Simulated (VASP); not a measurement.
## CaO: energy above the lowest point, LDA against volume, fitted and tested on a withheld row

System: CaO, 1 Ca and 1 O in the cell, space group Fm-3m. From the study “CaO: exact exchange and RPA correlation”.

Method: exact exchange and RPA correlation on LDA orbitals, beside r2SCAN, beside HSE06; plane waves and PAW (VASP 6.6.1). Exact exchange and correlation are taken on one coarse mesh and aren't self-consistent; the correlation energy is extrapolated in the response cutoff by the program, which at the first volume adds -1742 meV an atom to the value at the highest cutoff and varies with the volume; a small fit error says nothing about that part. NBANDS follows the largest plane-wave count of any k point, which rises in steps with the volume.

Computed values, one withheld:

```csv
volume (Å³/atom),"energy above the lowest point, LDA (meV/atom)"
12.775,0.00
13.33,0.56
13.747,12.31
14.163,?
14.719,68.68
```

Q: Fit the rows given and predict the energy above the lowest point, LDA at volume = 14.163 Å³/atom.

**Law.** Energy against volume follows the Birch–Murnaghan form, which is a polynomial in the Eulerian strain: second order (which fixes B′ at 4), a parabola in t = (V/13.747)^(−2/3) − 1. In symbols, E = c0 + c1 t + c2 t², with energy above the lowest point, LDA in meV/atom.

**Fit.** Least squares on 4 rows gives c0 = 12.2703, c1 = -786.253 and c2 = 10799.7.

```
volume (Å³/atom)          t  computed     fit  computed − fit
          12.775   0.050102      0.00  -0.013           0.013
           13.33   0.020748      0.56   0.606          -0.046
          13.747          0     12.31  12.270           0.040
          14.719  -0.044524     68.68  68.687          -0.007
```

The slope vanishes at t = 0.0364, so the minimum lies at V = 13.747 × (1 + t)^(−3/2) = 13.03 Å³/atom. There B = V d²E/dV² = (4/9)(1 + t)² (d²E/dt²) / V = 127 GPa.

**Prediction.** At volume = 14.163 Å³/atom, t = -0.019679, so the law predicts 31.925 meV/atom. The computed value is 32.07 meV/atom, 0.145 above the prediction. The row lies between fitted rows, so this is an interpolation.

Wall times in the study that this comes from, which may hold more runs than are used here (VASP, LDA, CaO, 2 atoms, k-mesh 6×6×6, cutoff 560 eV), all on 4 MPI ranks of Intel Xeon 6975P-C (Granite Rapids), shared host:

| run | bands | screening cutoff | runs | wall time |
| --- | --- | --- | --- | --- |
| SCF | – | – | 9 | 2 to 2.6 s each |
| empty bands | – | – | 5 | 6.6 to 9 s each |
| ALGO = ACFDT | 776 | 200 eV | 1 | 6.3 min |
| ALGO = ACFDT | 820 | 200 eV | 1 | 6.6 min |
| ALGO = ACFDT | 868 | 200 eV | 2 | 8.2 to 8.7 min each |
| ALGO = ACFDT | 908 | 200 eV | 1 | 8.7 min |

Each time is that of one step. Some steps read the files of earlier runs, which need not all be listed here.

[Lines on the potential files, build, host, timing and source positions are cut from VASP's logs without a mark.]

[Logs are printed without paths, hosts, clocks, repeated set-up lines and the standing remarks that a program may print on its own settings, such as how far it seeks lower states.]

[Hosts, paths, dates, database ids (printed as entryN), source tags and the programs' standing remarks are cut or masked in the printed files.]

[Pressures printed for these runs are not shown converged in the cutoff: they can be off by several GPa and have the wrong sign.]
